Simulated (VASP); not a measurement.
# CaZn in VASP: notebook

Runs on CaZn. Level: PBEsol. Tasks: single point, relaxation of cell and atoms.

Everything below comes from runs of VASP 6.6.1. Logs are shortened: lines on timing, memory, paths and dates and some standing lists are left out, and cuts for length are marked.

## 1. The cell of the first run

The structure is tetragonal, space group P4mm (No. 99). The conventional cell has a = 3.649 Å, b = 3.649 Å, c = 3.649 Å, α = 90.00°, β = 90.00°, γ = 90.00°. Within 4.1 Å of Ca (site symmetry 4mm) lie 8 Zn at 3.11 to 3.21 Å and 6 Ca at 3.65 Å. Within 4.1 Å of Zn (site symmetry 4mm) lie 8 Ca at 3.11 to 3.21 Å and 6 Zn at 3.65 Å.

## 2. Single point, PBEsol (one atom moved)

Contents of INCAR:

```
SYSTEM = CaZn
PREC = Accurate ; ENCUT = 520
EDIFF = 1E-6 ; ISMEAR = 0
SIGMA = 0.1 ; LREAL = .FALSE.
LASPH = .TRUE. ; NELM = 100
ALGO = Normal ; ISIF = 2
LWAVE = .FALSE. ; LCHARG = .FALSE.
GGA = PS ; NBANDS = 18
```

Contents of KPOINTS:

```
Automatic mesh
0
G
  10 10 10
  0 0 0
```

Contents of POSCAR:

```
CaZn
1.0
    3.6486837200      0.0000000000      0.0000000000
    0.0000000000      3.6486837200      0.0000000000
    0.0000000000      0.0000000000      3.6486837200
Ca Zn
1 1
Direct
    0.0000000000      0.0000000000      0.0000000000
    0.5000000000      0.5000000000      0.5246664296
```

Potentials or basis: VASP PAW PBE potentials, release 64 (Ca_sv, Zn).

Run with:

```
$ cat potpaw_PBE.64/Ca_sv/POTCAR potpaw_PBE.64/Zn/POTCAR > POTCAR
$ mpirun -np 1 vasp_std > vasp.out
```

OUTCAR:

```text
SYSTEM = CaZn
   PREC = Accurate
   ENCUT = 520
   EDIFF = 1E-6
   ISMEAR = 0
   LREAL = .FALSE.
   LASPH = .TRUE.
   NELM = 100
   ISIF = 2
   GGA = PS

 ion  position               nearest neighbor table
   1  0.000  0.000  0.000-   2 3.11   2 3.11   2 3.11   2 3.11
   2  0.500  0.500  0.525-   1 3.11   1 3.11   1 3.11   1 3.11

  LATTYP: Found a simple cubic cell.
 ALAT       =     3.6486837200

  Lattice vectors:

 A1 = (   3.6486837200,   0.0000000000,   0.0000000000)
 A2 = (   0.0000000000,   3.6486837200,   0.0000000000)
 A3 = (   0.0000000000,   0.0000000000,   3.6486837200)

Analysis of symmetry for initial positions (statically):
=====================================================================
 Subroutine PRICEL returns:
 Original cell was already a primitive cell.

 Routine SETGRP: Setting up the symmetry group for a
 simple cubic supercell.

 Subroutine GETGRP returns: Found  8 space group operations
 (whereof  8 operations were pure point group operations)
 out of a pool of 48 trial point group operations.

The static configuration has the point symmetry C_4v.

Analysis of symmetry for dynamics (positions and initial velocities):
=====================================================================
 Subroutine PRICEL returns:
 Original cell was already a primitive cell.

 Routine SETGRP: Setting up the symmetry group for a
 simple cubic supercell.

 Subroutine GETGRP returns: Found  8 space group operations
 (whereof  8 operations were pure point group operations)
 out of a pool of 48 trial point group operations.

The dynamic configuration has the point symmetry C_4v.

 Subroutine INISYM returns: Found  8 space group operations
 (whereof  8 operations are pure point group operations),
 and found     1 'primitive' translations

----------------------------------------------------------------------------------------

                                     Primitive cell

  volume of cell :      48.5745

  direct lattice vectors                    reciprocal lattice vectors
     3.648683720  0.000000000  0.000000000     0.274071440  0.000000000  0.000000000
     0.000000000  3.648683720  0.000000000     0.000000000  0.274071440  0.000000000
     0.000000000  0.000000000  3.648683720     0.000000000  0.000000000  0.274071440

  length of vectors
     3.648683720  3.648683720  3.648683720     0.274071440  0.274071440  0.274071440

  position of ions in fractional coordinates (direct lattice)
     0.000000000  0.000000000  0.000000000
     0.500000000  0.500000000  0.524666430

  ion indices of the primitive-cell ions
   primitive index   ion index
                 1           1
                 2           2

----------------------------------------------------------------------------------------

 KPOINTS: Automatic mesh

Automatic generation of k-mesh.
 Grid dimensions read from file:
 generate k-points for:   10   10   10

 Generating k-lattice:

  Cartesian coordinates                     Fractional coordinates (reciprocal lattice)
     0.027407144  0.000000000  0.000000000     0.100000000  0.000000000  0.000000000
     0.000000000  0.027407144  0.000000000     0.000000000  0.100000000  0.000000000
     0.000000000  0.000000000  0.027407144     0.000000000  0.000000000  0.100000000

  Length of vectors
     0.027407144  0.027407144  0.027407144

  Shift w.r.t. Gamma in fractional coordinates (k-lattice)
     0.000000000  0.000000000  0.000000000

 Subroutine IBZKPT returns following result:
 ===========================================

 Found    126 irreducible k-points:

 Following reciprocal coordinates:
            Coordinates               Weight
  0.000000  0.000000  0.000000      1.000000
  0.100000  0.000000  0.000000      4.000000
  0.000000  0.000000  0.100000      2.000000
  0.200000  0.000000  0.000000      4.000000
  0.000000  0.000000  0.200000      2.000000
  0.300000  0.000000  0.000000      4.000000
[... 16 lines left out ...]
  0.500000  0.100000  0.000000      4.000000
  0.000000  0.500000  0.100000      4.000000
 [... further k-points ...]
   k-points           NKPTS =    126   k-points in BZ     NKDIM =    126   number of bands    NBANDS=     18
   number of dos      NEDOS =    301   number of ions     NIONS =      2
   total plane-waves  NPLWV =  21952
   dimension x,y,z NGX =    28 NGY =   28 NGZ =   28
   dimension x,y,z NGXF=    56 NGYF=   56 NGZF=   56
   ions per type =               1   1
   NGX,Y,Z   is equivalent  to a cutoff of  12.76, 12.76, 12.76 a.u.
   NGXF,Y,Z  is equivalent  to a cutoff of  25.52, 25.52, 25.52 a.u.
 SYSTEM =  CaZn
   PREC   = accura    normal or accurate (medium, high low for compatibility)
   ISTART =      0    job   : 0-new  1-cont  2-samecut
   ICHARG =      2    charge: 1-file 2-atom 10-const
   ISPIN  =      1    spin polarized calculation?
   LNONCOLLINEAR =      F non collinear calculations
   LSORBIT =      F    spin-orbit coupling
   LASPH  =      T    aspherical Exc in radial PAW
   ENCUT  =  520.0 eV  38.22 Ry    6.18 a.u.   6.78  6.78  6.78*2*pi/ulx,y,z
   NELM   =    100;   NELMIN=  2; NELMDL= -5     # of ELM steps
   EDIFF  = 0.1E-05   stopping-criterion for ELM
   LREAL  =      F    real-space projection
   EDIFFG = 0.1E-04   stopping-criterion for IOM
   NSW    =      0    number of steps for IOM
   IBRION =     -1    ionic relax: 0-MD 1-quasi-New 2-CG
   NFREE  =      0    steps in history (QN), initial steepest desc. (CG)
   ISIF   =      2    stress and relaxation
   ISYM   =      2    0-nonsym 1-usesym 2-fastsym
   POTIM  = 0.5000    time-step for ionic-motion
   TEBEG  =    0.0;   TEEND  =   0.0 temperature during run
   PSTRESS=    0.0 pullay stress
   NELECT =      22.0000    total number of electrons
   NUPDOWN=      -1.0000    fix difference up-down
   EMIN   =  10.00;   EMAX   =-10.00  energy-range for DOS
   EFERMI =   0.00;   METHOD = LEGACY
   ISMEAR =     0;   SIGMA  =   0.10  broadening in eV -4-tet -1-fermi 0-gaus
   EFERMI_NEDOS =   21; number of points for ismear=-14 and -15
   IALGO  =     38    algorithm
   IMIX   =      4    mixing-type and parameters
     AMIX     =   0.40;   BMIX     =  1.00
     AMIX_MAG =   1.60;   BMIX_MAG =  1.00
  volume/ion in A,a.u.               =      24.29       163.90
  Fermi-wavevector in a.u.,A,eV,Ry     =   1.257225  2.375810 21.505552  1.580613
  Thomas-Fermi vector in A             =   2.390894
   LORBIT       =      0    0 simple, 1 ext, 2 COOP (PROOUT), +10 PAW based schemes
   GGA     = PS    functional components
   LHFCALC =     F    Hartree Fock is set to
   AEXX    =    0.0000 exact exchange contribution
   IVDW    =     0    specifies the selected vdW correction
   LEPSILON=     F    determine dielectric tensor
   LRPA    =     F    only Hartree local field effects (RPA)
 non-spin polarized calculation
 Gauss-broadening in eV      SIGMA  =   0.10
  energy-cutoff  :      520.00
  volume of cell :       48.57
 maximum number of plane-waves:      1357
 NGX is ok and might be reduce to    28
   NGX = 13   NGY = 13   NGZ = 13

 number of electron      21.9999997 magnetization

 Free energy of the ion-electron system (eV)
  ---------------------------------------------------
  ext. energy  EPLUGINS =         0.00000000
  ---------------------------------------------------
  free energy    TOTEN  =        -4.13598604 eV

  energy without entropy =       -4.12982361  energy(sigma->0) =       -4.13290482

 E-fermi :   2.3831     XC(G=0):  -9.6217

 val. band max:        2.3773623030   @ k =   0.3000   0.2000   0.2000
 cond. band min:       2.4404291284   @ k =   0.5000   0.4000   0.1000
 fundamental gap:      0.0630668254
 Fermi energy:         2.3831191267

 k-point     1 :       0.0000    0.0000    0.0000
  band No.  band energies     occupation
      1     -38.3855      2.00000
      2     -19.4223      2.00000
      3     -19.4221      2.00000
      4     -19.4221      2.00000
      5      -4.5846      2.00000
      6      -4.5827      2.00000
[... 10 lines left out ...]
     17       7.2210      0.00000
     18       7.2210      0.00000

 k-point     2 :       0.1000    0.0000    0.0000
  band No.  band energies     occupation
      1     -38.3843      2.00000
      2     -19.4391      2.00000
      3     -19.4208      2.00000
      4     -19.4207      2.00000
      5      -4.5800      2.00000
      6      -4.5710      2.00000
[... 10 lines left out ...]
     17       7.9180      0.00000
     18       7.9301      0.00000

 k-point     3 :       0.0000    0.0000    0.1000
  band No.  band energies     occupation
      1     -38.3843      2.00000
      2     -19.4392      2.00000
      3     -19.4207      2.00000
      4     -19.4207      2.00000
      5      -4.5813      2.00000
      6      -4.5699      2.00000
[... 10 lines left out ...]
     17       7.9133      0.00000
     18       7.9133      0.00000

 k-point     4 :       0.2000    0.0000    0.0000
  band No.  band energies     occupation
      1     -38.3811      2.00000
      2     -19.4831      2.00000
      3     -19.4170      2.00000
      4     -19.4169      2.00000
      5      -4.5716      2.00000
      6      -4.5400      2.00000
[... 10 lines left out ...]
     17       8.8162      0.00000
     18       8.8223      0.00000

 k-point     5 :       0.0000    0.0000    0.2000
  band No.  band energies     occupation
      1     -38.3811      2.00000
      2     -19.4831      2.00000
      3     -19.4169      2.00000
      4     -19.4169      2.00000
      5      -4.5727      2.00000
      6      -4.5391      2.00000
[... 10 lines left out ...]
     17       8.8077      0.00000
     18       8.8077      0.00000

 k-point     6 :       0.3000    0.0000    0.0000
  band No.  band energies     occupation
      1     -38.3772      2.00000
      2     -19.5370      2.00000
      3     -19.4124      2.00000
      4     -19.4123      2.00000
      5      -4.5611      2.00000
      6      -4.5044      2.00000
[... 307 lines left out ...]
 k-point    21 :       0.0000    0.4000    0.1000
  band No.  band energies     occupation
      1     -38.3728      2.00000
      2     -19.5775      2.00000
      3     -19.4244      2.00000
      4     -19.4070      2.00000
      5      -4.5454      2.00000
      6      -4.4780      2.00000
[... 10 lines left out ...]
     17       9.7883      0.00000
     18      10.9423      0.00000

 k-point    22 :       0.1000    0.0000    0.4000
  band No.  band energies     occupation
      1     -38.3728      2.00000
      2     -19.5774      2.00000
      3     -19.4243      2.00000
      4     -19.4070      2.00000
      5      -4.5460      2.00000
      6      -4.4776      2.00000
[... 10 lines left out ...]
     17       9.8091      0.00000
     18      10.9253      0.00000

 k-point    23 :       0.5000    0.1000    0.0000
  band No.  band energies     occupation
      1     -38.3716      2.00000
      2     -19.5937      2.00000
      3     -19.4227      2.00000
      4     -19.4057      2.00000
      5      -4.5421      2.00000
      6      -4.4826      2.00000
[... 10 lines left out ...]
     17      10.1843      0.00000
     18      10.8993      0.00000

 k-point    24 :       0.0000    0.5000    0.1000
  band No.  band energies     occupation
      1     -38.3716      2.00000
      2     -19.5937      2.00000
      3     -19.4228      2.00000
      4     -19.4056      2.00000
      5      -4.5423      2.00000
      6      -4.4818      2.00000
[... 10 lines left out ...]
     17      10.1269      0.00000
     18      11.1159      0.00000

 [... further k-points ...]
[... 5 lines left out ...]
  --------------------------------------------------------------------------------------
  -------------------------------------------------------------------------------------
  Total       -0.2343332     -0.2343332     -0.2621144      0.0000000     -0.0000000     -0.0000000
  in kB       -7.7292207     -7.7292207     -8.6455524      0.0000000     -0.0000000     -0.0000000
  external PRESSURE =      -8.0346646 kB  Pullay stress =       0.0000000 kB

 VOLUME and BASIS-vectors are now :
 -----------------------------------------------------------------------------
  energy-cutoff  :      520.00
  volume of cell :       48.57
      direct lattice vectors                 reciprocal lattice vectors
     3.648683720  0.000000000  0.000000000     0.274071440  0.000000000  0.000000000
     0.000000000  3.648683720  0.000000000     0.000000000  0.274071440  0.000000000
     0.000000000  0.000000000  3.648683720     0.000000000  0.000000000  0.274071440

 POSITION                                       TOTAL-FORCE (eV/Angst)
 -----------------------------------------------------------------------------------
      0.00000      0.00000      0.00000        -0.000000      0.000000      0.206404
      1.82434      1.82434      1.91434         0.000000      0.000000     -0.206404
 -----------------------------------------------------------------------------------
    total drift:                                0.000000      0.000000      0.000497

  FREE ENERGIE OF THE ION-ELECTRON SYSTEM (eV)
  ---------------------------------------------------
  free  energy   TOTEN  =        -4.1359860377 eV

  energy  without entropy=       -4.1298236115  energy(sigma->0) =       -4.13290482
```

Run time: 44 s. Hardware: 1 thread of AMD EPYC 9R45 (Zen 5), shared host; peak memory 0.22 GiB.

Results:

| Property | Result |
| --- | --- |
| Free energy | -4.1360 eV |
| Pressure | -0.8 GPa |
| Largest force | 0.206 eV/Å |
| Band gap on the k mesh | zero (bands 11 and 12 overlap by 2.14 eV) |

Forces in eV/Å, atoms in the order of the input:
```
Ca   0.000  0.000  0.206
Zn   0.000  0.000 -0.206
```

Caveat: the cell differs from its parent crystal (one atom moved); the PAW data sets were made with another functional, which shifts forces and pressure a little.

## 3. Single point, PBEsol (strained)

Contents of INCAR:

```
PREC = Accurate
ENCUT = 520
EDIFF = 1E-7
ISMEAR = 0
SIGMA = 0.1
LREAL = F
LASPH = T
NELM = 100
ALGO = Normal
ISIF = 2
LWAVE = F
LCHARG = F
GGA = PS
NBANDS = 18
```

Contents of KPOINTS:

```
regular mesh
0
Gamma
  12 12 12
```

Contents of POSCAR:

```
CaZn
1.0
    3.6915922405      0.0000000000      0.0000000000
    0.0000000000      3.6915922405      0.0000000000
    0.0000000000      0.0000000000      3.6915922405
Ca Zn
1 1
Direct
    0.0000000000      0.0000000000      0.0000000000
    0.5000000000      0.5000000000      0.5000000000
```

Potentials or basis: VASP PAW PBE potentials, release 64 (Ca_sv, Zn).

Run with:

```
$ cat potpaw_PBE.64/Ca_sv/POTCAR potpaw_PBE.64/Zn/POTCAR > POTCAR
$ mpirun -np 1 vasp_std > vasp.out
```

Wall time 34 s (1 thread of AMD EPYC 9R45 (Zen 5), shared host); peak memory 0.18 GiB.

Results (log left out):

```
Free energy            : -4.1215 eV
Pressure               : -2.0 GPa
Band gap on the k mesh : zero (bands 11 and 12 overlap by 2.09 eV)
```

Levels at points of the mesh, in eV from the Fermi level:
| k point | band 8 | band 9 | band 10 | band 11 | band 12 | band 13 | band 14 | band 15 |
| --- | --- | --- | --- | --- | --- | --- | --- | --- |
| (0.00, 0.00, 0.00) | -6.86 | -6.86 | -6.39 | 1.47 | 1.47 | 4.41 | 4.41 | 4.41 |
| (0.50, 0.00, 0.00) | -6.89 | -6.85 | -4.10 | -2.61 | 1.97 | 2.44 | 2.44 | 4.67 |
| (0.50, 0.50, 0.00) | -6.92 | -6.77 | -3.19 | -0.28 | -0.28 | 1.19 | 3.60 | 3.60 |
| (0.50, 0.50, 0.50) | -6.77 | -6.77 | -0.63 | -0.63 | -0.63 | -0.59 | 4.47 | 4.47 |

Caveat: the cell differs from its parent crystal (strained); the PAW data sets were made with another functional, which shifts forces and pressure a little.

(Part 1 of 2 ends here.)

The gap in the log of VASP goes by the Fermi energy; the results here count the filled bands.